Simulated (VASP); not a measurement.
# Sr3CdO4 (Pm-3m) in VASP: notebook

The runs below take Sr3CdO4 through single point, with PBEsol+D3(BJ).

All numbers are computed with VASP 6.6.1; they aren't measurements. Logs are shortened: lines on timing, memory, paths and dates and some standing lists are left out, and cuts for length are marked.

### Step 1. The cell of the first run

Symmetry: Pm-3m, No. 221, cubic system. The conventional cell has a = 5.062 Å, b = 5.062 Å, c = 5.062 Å, α = 90.00°, β = 90.00°, γ = 90.00°. Within 3.3 Å of Sr (site symmetry 4/mmm) lie 6 O at 2.53 Å. Cd (site symmetry m-3m) has 6 O at 2.53 Å within 3.3 Å. Within 3.3 Å of O (site symmetry m-3m) lie 6 Sr at 2.53 Å. Within 3.3 Å of O (site symmetry 4/mmm) lie 4 Sr at 2.53 Å and 2 Cd at 2.53 Å.

### Step 2. Single point, PBEsol+D3(BJ)

Input file INCAR:

```
ALGO = Normal ; EDIFF = 1E-6
ENCUT = 520 ; GGA = PS
ISIF = 2 ; ISMEAR = 0
IVDW = 12 ; LASPH = True
LCHARG = True ; LELF = True
LREAL = False ; LVHAR = True
LWAVE = False ; NBANDS = 43
NELM = 60 ; PREC = Accurate
SIGMA = 0.01
```

Input file KPOINTS:

```
k-points
0
Gamma
  4 4 4
```

Input file POSCAR:

```
Sr3CdO4
1.0
    5.0623790000      0.0000000000      0.0000000000
    0.0000000000      5.0623790000      0.0000000000
    0.0000000000      0.0000000000      5.0623790000
Sr Cd O
3 1 4
Direct
    0.5000000000      0.0000000000      0.5000000000
    0.5000000000      0.5000000000      0.0000000000
    0.0000000000      0.5000000000      0.5000000000
    0.0000000000      0.0000000000      0.0000000000
    0.5000000000      0.5000000000      0.5000000000
    0.5000000000      0.0000000000      0.0000000000
    0.0000000000      0.5000000000      0.0000000000
    0.0000000000      0.0000000000      0.5000000000
```

Potentials or basis: VASP PAW PBE potentials, release 64 (Sr_sv, Cd, O).

On the command line:

```
$ cat potpaw_PBE.64/Sr_sv/POTCAR potpaw_PBE.64/Cd/POTCAR potpaw_PBE.64/O/POTCAR > POTCAR
$ mpirun -np 1 vasp_std > vasp.out
```

OUTCAR:

```text
EDIFF = 1E-6
   ENCUT = 520
   GGA = PS
   ISIF = 2
   ISMEAR = 0
   IVDW = 12
   LASPH = True
   LREAL = False
   NELM = 60
   PREC = Accurate
 IVDW          = 12

 ion  position               nearest neighbor table
   1  0.500  0.000  0.500-   5 2.53   6 2.53   8 2.53   6 2.53   5 2.53   8 2.53   2 3.58   4 3.58
                             2 3.58   2 3.58   3 3.58   3 3.58   2 3.58   3 3.58   4 3.58   4 3.58
   2  0.500  0.500  0.000-   5 2.53   6 2.53   7 2.53   5 2.53   6 2.53   7 2.53   1 3.58   3 3.58
                             1 3.58   1 3.58   4 3.58   3 3.58   1 3.58   3 3.58   4 3.58   4 3.58
   3  0.000  0.500  0.500-   5 2.53   7 2.53   8 2.53   7 2.53   8 2.53   5 2.53   2 3.58   4 3.58
                             1 3.58   1 3.58   4 3.58   2 3.58   4 3.58   1 3.58   2 3.58   4 3.58
   4  0.000  0.000  0.000-   6 2.53   7 2.53   8 2.53   8 2.53   7 2.53   6 2.53   1 3.58   3 3.58
                             1 3.58   2 3.58   3 3.58   2 3.58   3 3.58   1 3.58   2 3.58   3 3.58
   5  0.500  0.500  0.500-   1 2.53   2 2.53   3 2.53   2 2.53   1 2.53   3 2.53
   6  0.500  0.000  0.000-   1 2.53   2 2.53   4 2.53   1 2.53   2 2.53   4 2.53
   7  0.000  0.500  0.000-   2 2.53   3 2.53   4 2.53   3 2.53   4 2.53   2 2.53
   8  0.000  0.000  0.500-   1 2.53   3 2.53   4 2.53   4 2.53   3 2.53   1 2.53

  LATTYP: Found a simple cubic cell.
 ALAT       =     5.0623790000

  Lattice vectors:

 A1 = (   5.0623790000,   0.0000000000,   0.0000000000)
 A2 = (   0.0000000000,   5.0623790000,   0.0000000000)
 A3 = (   0.0000000000,   0.0000000000,   5.0623790000)

Analysis of symmetry for initial positions (statically):
=====================================================================
 Subroutine PRICEL returns:
 Original cell was already a primitive cell.

 Routine SETGRP: Setting up the symmetry group for a
 simple cubic supercell.

 Subroutine GETGRP returns: Found 48 space group operations
 (whereof 48 operations were pure point group operations)
 out of a pool of 48 trial point group operations.

The static configuration has the point symmetry O_h .

Analysis of symmetry for dynamics (positions and initial velocities):
=====================================================================
 Subroutine PRICEL returns:
 Original cell was already a primitive cell.

 Routine SETGRP: Setting up the symmetry group for a
 simple cubic supercell.

 Subroutine GETGRP returns: Found 48 space group operations
 (whereof 48 operations were pure point group operations)
 out of a pool of 48 trial point group operations.

The dynamic configuration has the point symmetry O_h .

 Subroutine INISYM returns: Found 48 space group operations
 (whereof 48 operations are pure point group operations),
 and found     1 'primitive' translations

----------------------------------------------------------------------------------------

                                     Primitive cell

  volume of cell :     129.7370

  direct lattice vectors                    reciprocal lattice vectors
     5.062379000  0.000000000  0.000000000     0.197535586  0.000000000  0.000000000
     0.000000000  5.062379000  0.000000000     0.000000000  0.197535586  0.000000000
     0.000000000  0.000000000  5.062379000     0.000000000  0.000000000  0.197535586

  length of vectors
     5.062379000  5.062379000  5.062379000     0.197535586  0.197535586  0.197535586

  position of ions in fractional coordinates (direct lattice)
     0.500000000  0.000000000  0.500000000
     0.500000000  0.500000000  0.000000000
     0.000000000  0.500000000  0.500000000
     0.000000000  0.000000000  0.000000000
     0.500000000  0.500000000  0.500000000
     0.500000000  0.000000000  0.000000000
     0.000000000  0.500000000  0.000000000
     0.000000000  0.000000000  0.500000000

  ion indices of the primitive-cell ions
   primitive index   ion index
                 1           1
                 2           2
                 3           3
                 4           4
                 5           5
                 6           6
                 7           7
                 8           8

----------------------------------------------------------------------------------------

 KPOINTS: k-points

Automatic generation of k-mesh.
 Grid dimensions read from file:
 generate k-points for:    4    4    4

 Generating k-lattice:

  Cartesian coordinates                     Fractional coordinates (reciprocal lattice)
     0.049383896  0.000000000  0.000000000     0.250000000  0.000000000  0.000000000
     0.000000000  0.049383896  0.000000000     0.000000000  0.250000000  0.000000000
     0.000000000  0.000000000  0.049383896     0.000000000  0.000000000  0.250000000

  Length of vectors
     0.049383896  0.049383896  0.049383896

  Shift w.r.t. Gamma in fractional coordinates (k-lattice)
     0.000000000  0.000000000  0.000000000

 Subroutine IBZKPT returns following result:
 ===========================================

 Found     10 irreducible k-points:

 Following reciprocal coordinates:
            Coordinates               Weight
  0.000000  0.000000  0.000000      1.000000
  0.250000  0.000000  0.000000      6.000000
  0.500000  0.000000  0.000000      3.000000
  0.250000  0.250000  0.000000     12.000000
  0.500000  0.250000  0.000000     12.000000
  0.500000  0.500000  0.000000      3.000000
  0.250000  0.250000  0.250000      8.000000
  0.500000  0.250000  0.250000     12.000000
  0.500000  0.500000  0.250000      6.000000
  0.500000  0.500000  0.500000      1.000000
   k-points           NKPTS =     10   k-points in BZ     NKDIM =     10   number of bands    NBANDS=     43
   number of dos      NEDOS =    301   number of ions     NIONS =      8
   total plane-waves  NPLWV =  64000
   dimension x,y,z NGX =    40 NGY =   40 NGZ =   40
   dimension x,y,z NGXF=    80 NGYF=   80 NGZF=   80
   ions per type =               3   1   4
   NGX,Y,Z   is equivalent  to a cutoff of  13.14, 13.14, 13.14 a.u.
   NGXF,Y,Z  is equivalent  to a cutoff of  26.27, 26.27, 26.27 a.u.
 SYSTEM =  unknown system
   PREC   = accura    normal or accurate (medium, high low for compatibility)
   ISTART =      0    job   : 0-new  1-cont  2-samecut
   ICHARG =      2    charge: 1-file 2-atom 10-const
   ISPIN  =      1    spin polarized calculation?
   LNONCOLLINEAR =      F non collinear calculations
   LSORBIT =      F    spin-orbit coupling
   LASPH  =      T    aspherical Exc in radial PAW
   ENCUT  =  520.0 eV  38.22 Ry    6.18 a.u.   9.41  9.41  9.41*2*pi/ulx,y,z
   NELM   =     60;   NELMIN=  2; NELMDL= -5     # of ELM steps
   EDIFF  = 0.1E-05   stopping-criterion for ELM
   LREAL  =      F    real-space projection
   EDIFFG = 0.1E-04   stopping-criterion for IOM
   NSW    =      0    number of steps for IOM
   IBRION =     -1    ionic relax: 0-MD 1-quasi-New 2-CG
   NFREE  =      0    steps in history (QN), initial steepest desc. (CG)
   ISIF   =      2    stress and relaxation
   ISYM   =      2    0-nonsym 1-usesym 2-fastsym
   POTIM  = 0.5000    time-step for ionic-motion
   TEBEG  =    0.0;   TEEND  =   0.0 temperature during run
   PSTRESS=    0.0 pullay stress
   NELECT =      66.0000    total number of electrons
   NUPDOWN=      -1.0000    fix difference up-down
   EMIN   =  10.00;   EMAX   =-10.00  energy-range for DOS
   EFERMI =   0.00;   METHOD = LEGACY
   ISMEAR =     0;   SIGMA  =   0.01  broadening in eV -4-tet -1-fermi 0-gaus
   EFERMI_NEDOS =   21; number of points for ismear=-14 and -15
   IALGO  =     38    algorithm
   IMIX   =      4    mixing-type and parameters
     AMIX     =   0.40;   BMIX     =  1.00
     AMIX_MAG =   1.60;   BMIX_MAG =  1.00
  volume/ion in A,a.u.               =      16.22       109.44
  Fermi-wavevector in a.u.,A,eV,Ry     =   1.306877  2.469640 23.237776  1.707928
  Thomas-Fermi vector in A             =   2.437650
   LORBIT       =      0    0 simple, 1 ext, 2 COOP (PROOUT), +10 PAW based schemes
   GGA     = PS    functional components
   LHFCALC =     F    Hartree Fock is set to
   AEXX    =    0.0000 exact exchange contribution
   IVDW    =    12    specifies the selected vdW correction
   LEPSILON=     F    determine dielectric tensor
   LRPA    =     F    only Hartree local field effects (RPA)
 non-spin polarized calculation
 Gauss-broadening in eV      SIGMA  =   0.01
  energy-cutoff  :      520.00
  volume of cell :      129.74
 maximum number of plane-waves:      3532
 NGX is ok and might be reduce to    40
   NGX = 19   NGY = 19   NGZ = 19

 number of electron      66.0000013 magnetization

 Free energy of the ion-electron system (eV)
  ---------------------------------------------------
  ext. energy  EPLUGINS =         0.00000000
  ---------------------------------------------------
  free energy    TOTEN  =       -46.21218307 eV

  energy without entropy =      -46.21218307  energy(sigma->0) =      -46.21218307

 E-fermi :   1.4531     XC(G=0): -10.5664

 val. band max:        1.3693436341   @ k =   0.0000   0.0000   0.0000
 cond. band min:       1.8959400423   @ k =   0.0000   0.0000   0.0000
 fundamental gap:      0.5265964082
 Fermi energy:         1.4530580266

 k-point     1 :       0.0000    0.0000    0.0000
  band No.  band energies     occupation
      1     -30.6200      2.00000
      2     -30.4512      2.00000
      3     -30.4512      2.00000
      4     -14.1261      2.00000
      5     -13.9650      2.00000
      6     -13.9650      2.00000
[... 35 lines left out ...]
     42       9.7382      0.00000
     43       9.7382      0.00000

 k-point     2 :       0.2500    0.0000    0.0000
  band No.  band energies     occupation
      1     -30.5977      2.00000
      2     -30.4719      2.00000
      3     -30.4500      2.00000
      4     -14.4840      2.00000
      5     -14.3302      2.00000
      6     -14.0859      2.00000
[... 35 lines left out ...]
     42       9.2916      0.00000
     43      10.1305      0.00000

 k-point     3 :       0.5000    0.0000    0.0000
  band No.  band energies     occupation
      1     -30.5620      2.00000
      2     -30.5060      2.00000
      3     -30.4488      2.00000
      4     -14.7222      2.00000
      5     -14.5732      2.00000
      6     -14.3579      2.00000
[... 35 lines left out ...]
     42       9.7310      0.00000
     43       9.9442      0.00000

 k-point     4 :       0.2500    0.2500    0.0000
  band No.  band energies     occupation
      1     -30.5778      2.00000
      2     -30.4774      2.00000
      3     -30.4614      2.00000
      4     -14.7092      2.00000
      5     -14.4310      2.00000
      6     -14.3612      2.00000
[... 35 lines left out ...]
     42       9.3811      0.00000
     43       9.9988      0.00000

 k-point     5 :       0.5000    0.2500    0.0000
  band No.  band energies     occupation
      1     -30.5444      2.00000
      2     -30.5047      2.00000
      3     -30.4644      2.00000
      4     -14.9109      2.00000
      5     -14.6413      2.00000
      6     -14.6164      2.00000
[... 35 lines left out ...]
     42       9.9598      0.00000
     43      10.0099      0.00000

 k-point     6 :       0.5000    0.5000    0.0000
  band No.  band energies     occupation
      1     -30.5035      2.00000
      2     -30.5034      2.00000
      3     -30.5034      2.00000
      4     -15.1006      2.00000
      5     -14.8467      2.00000
      6     -14.6014      2.00000
[... 35 lines left out ...]
     42       9.9155      0.00000
     43      10.0330      0.00000

 k-point     7 :       0.2500    0.2500    0.2500
  band No.  band energies     occupation
      1     -30.5609      2.00000
      2     -30.4762      2.00000
      3     -30.4762      2.00000
      4     -14.7598      2.00000
      5     -14.6429      2.00000
      6     -14.6382      2.00000
[... 35 lines left out ...]
     42       9.9558      0.00000
     43       9.9558      0.00000

 k-point     8 :       0.5000    0.2500    0.2500
  band No.  band energies     occupation
      1     -30.5316      2.00000
      2     -30.5034      2.00000
      3     -30.4749      2.00000
      4     -14.9131      2.00000
      5     -14.8814      2.00000
      6     -14.8484      2.00000
[... 35 lines left out ...]
     42      10.0959      0.00000
     43      10.1652      0.00000

 k-point     9 :       0.5000    0.5000    0.2500
  band No.  band energies     occupation
      1     -30.5021      2.00000
      2     -30.5021      2.00000
      3     -30.5021      2.00000
      4     -15.0789      2.00000
      5     -15.0664      2.00000
      6     -14.8585      2.00000
[... 35 lines left out ...]
     42      10.2142      0.00000
     43      10.2186      0.00000

 k-point    10 :       0.5000    0.5000    0.5000
  band No.  band energies     occupation
      1     -30.5008      2.00000
      2     -30.5008      2.00000
      3     -30.5008      2.00000
      4     -15.2443      2.00000
      5     -15.0570      2.00000
      6     -15.0570      2.00000
[... 35 lines left out ...]
     42      10.2362      0.00000
     43      10.5213      0.00000

------------------------ aborting loop because EDIFF is reached ----------------------------------------

 Edisp (eV)   -2.03684

 E8    (eV) :    -1.4284

  FORCE on cell =-STRESS in cart. coord.  units (eV):
  Direction    XX          YY          ZZ          XY          YZ          ZX
  --------------------------------------------------------------------------------------
  -------------------------------------------------------------------------------------
  Total      -3.46502    -3.46502    -3.46502    -0.00000    -0.00000    -0.00000
  in kB     -42.79095   -42.79095   -42.79095    -0.00000    -0.00000    -0.00000
  external pressure =      -42.79 kB  Pullay stress =        0.00 kB

 VOLUME and BASIS-vectors are now :
 -----------------------------------------------------------------------------
  energy-cutoff  :      520.00
  volume of cell :      129.74
      direct lattice vectors                 reciprocal lattice vectors
     5.062379000  0.000000000  0.000000000     0.197535586  0.000000000  0.000000000
     0.000000000  5.062379000  0.000000000     0.000000000  0.197535586  0.000000000
     0.000000000  0.000000000  5.062379000     0.000000000  0.000000000  0.197535586

 POSITION                                       TOTAL-FORCE (eV/Angst)
 -----------------------------------------------------------------------------------
      2.53119      0.00000      2.53119         0.000000      0.000000      0.000000
      2.53119      2.53119      0.00000         0.000000      0.000000      0.000000
      0.00000      2.53119      2.53119         0.000000      0.000000      0.000000
      0.00000      0.00000      0.00000         0.000000      0.000000      0.000000
      2.53119      2.53119      2.53119         0.000000      0.000000      0.000000
      2.53119      0.00000      0.00000         0.000000      0.000000      0.000000
      0.00000      2.53119      0.00000         0.000000      0.000000      0.000000
      0.00000      0.00000      2.53119         0.000000      0.000000      0.000000
 -----------------------------------------------------------------------------------
    total drift:                                0.000000      0.000000     -0.000000

  FREE ENERGIE OF THE ION-ELECTRON SYSTEM (eV)
  ---------------------------------------------------
  free  energy   TOTEN  =       -48.2490216133 eV

  energy  without entropy=      -48.2490216133  energy(sigma->0) =      -48.24902161
```

Wall time 46 s (1 thread of AMD EPYC 7R13 (Zen 3), shared host); peak memory 0.23 GiB.

What came out:

```
Free energy                : -48.2490 eV
Pressure                   : -4.3 GPa
Band gap on the k mesh     : 0.53 eV
Dispersion energy per atom : -0.255 eV
```

Caveat: the cell stands under tension; the PAW data sets were made with another functional, which shifts forces and pressure a little.

(Continued in part 2 of 2.)
